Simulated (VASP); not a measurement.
## TaCuN2 (strained measured structure): one PBE single-point calculation in two programs

```yaml
crystal:
  lattice:
    - [1.47823, 0.85345, 5.45743]
    - [-1.47823, 0.85345, 5.45743]
    - [0.00000, -1.70691, 5.45743]
  atoms:
    - { symbol: Ta, position: [0.50000, 0.50000, 0.50000] }
    - { symbol: Cu, position: [0.00000, 0.00000, 0.00000] }
    - { symbol: N, position: [0.10418, 0.10418, 0.10418] }
    - { symbol: N, position: [0.89582, 0.89582, 0.89582] }
```

Datasets and cutoffs are each program's own. VASP's cell holds 32 valence electrons and the unnamed code's 42. The unnamed code's stress includes a Pulay correction; VASP's doesn't.

Cutoffs: 520 eV in VASP, 420 eV in the unnamed code. k meshes: 10×10×10 and 10×10×10.

```
                                VASP    unnamed
gap between bands v and c    0.16 eV    0.16 eV
         least direct gap    0.64 eV    0.63 eV
                 pressure   64.7 GPa   63.4 GPa
            largest force  0.19 eV/Å  0.11 eV/Å
```

Band v is the last that the valence electrons fill when counted band by band, and c is the next. Levels in eV from the top of v, the unnamed code:

```json
{"point": "Γ", "v−1": "-1.42", "v": "-1.42", "c": "1.44", "c+1": "1.44"}
{"point": "T", "v−1": "0.00", "v": "0.00", "c": "1.34", "c+1": "1.34"}
{"point": "H_2", "v−1": "-1.20", "v": "-0.72", "c": "1.74", "c+1": "3.49"}
{"point": "H_0", "v−1": "-1.20", "v": "-0.72", "c": "1.74", "c+1": "3.49"}
{"point": "L", "v−1": "-0.58", "v": "-0.47", "c": "0.16", "c+1": "3.67"}
{"point": "S_0", "v−1": "-1.10", "v": "-0.74", "c": "1.70", "c+1": "3.72"}
{"point": "S_2", "v−1": "-1.10", "v": "-0.74", "c": "1.70", "c+1": "3.72"}
{"point": "F", "v−1": "-1.95", "v": "-1.14", "c": "1.39", "c+1": "3.27"}
```

VASP:

| point | v−1 | v | c | c+1 |
| --- | --- | --- | --- | --- |
| Γ | -1.41 | -1.41 | 1.43 | 1.43 |
| T | 0.00 | 0.00 | 1.32 | 1.32 |
| H_2 | -1.21 | -0.74 | 1.73 | 3.50 |
| H_0 | -1.21 | -0.74 | 1.73 | 3.50 |
| L | -0.59 | -0.48 | 0.16 | 3.68 |
| S_0 | -1.11 | -0.75 | 1.69 | 3.73 |
| S_2 | -1.11 | -0.75 | 1.69 | 3.73 |
| F | -1.99 | -1.17 | 1.39 | 3.31 |

Forces (eV/Å), VASP:

```tsv
atom	Fx	Fy	Fz
Ta	0.000	0.000	0.000
Cu	0.000	0.000	0.000
N	0.000	0.000	-0.185
N	0.000	0.000	0.185
```

unnamed code:

| atom | Fx | Fy | Fz |
| --- | --- | --- | --- |
| Ta | 0.000 | 0.000 | 0.000 |
| Cu | 0.000 | 0.000 | 0.000 |
| N | 0.000 | 0.000 | -0.111 |
| N | 0.000 | 0.000 | 0.111 |

Cost: the PBE single point behind this (4 atoms in its input) took 7.5 min (wall time) on one MPI rank of Intel Xeon Platinum 8488C. Launch command: `mpirun -np 1 vasp_std`. The host was shared with other jobs, which can slow a run.
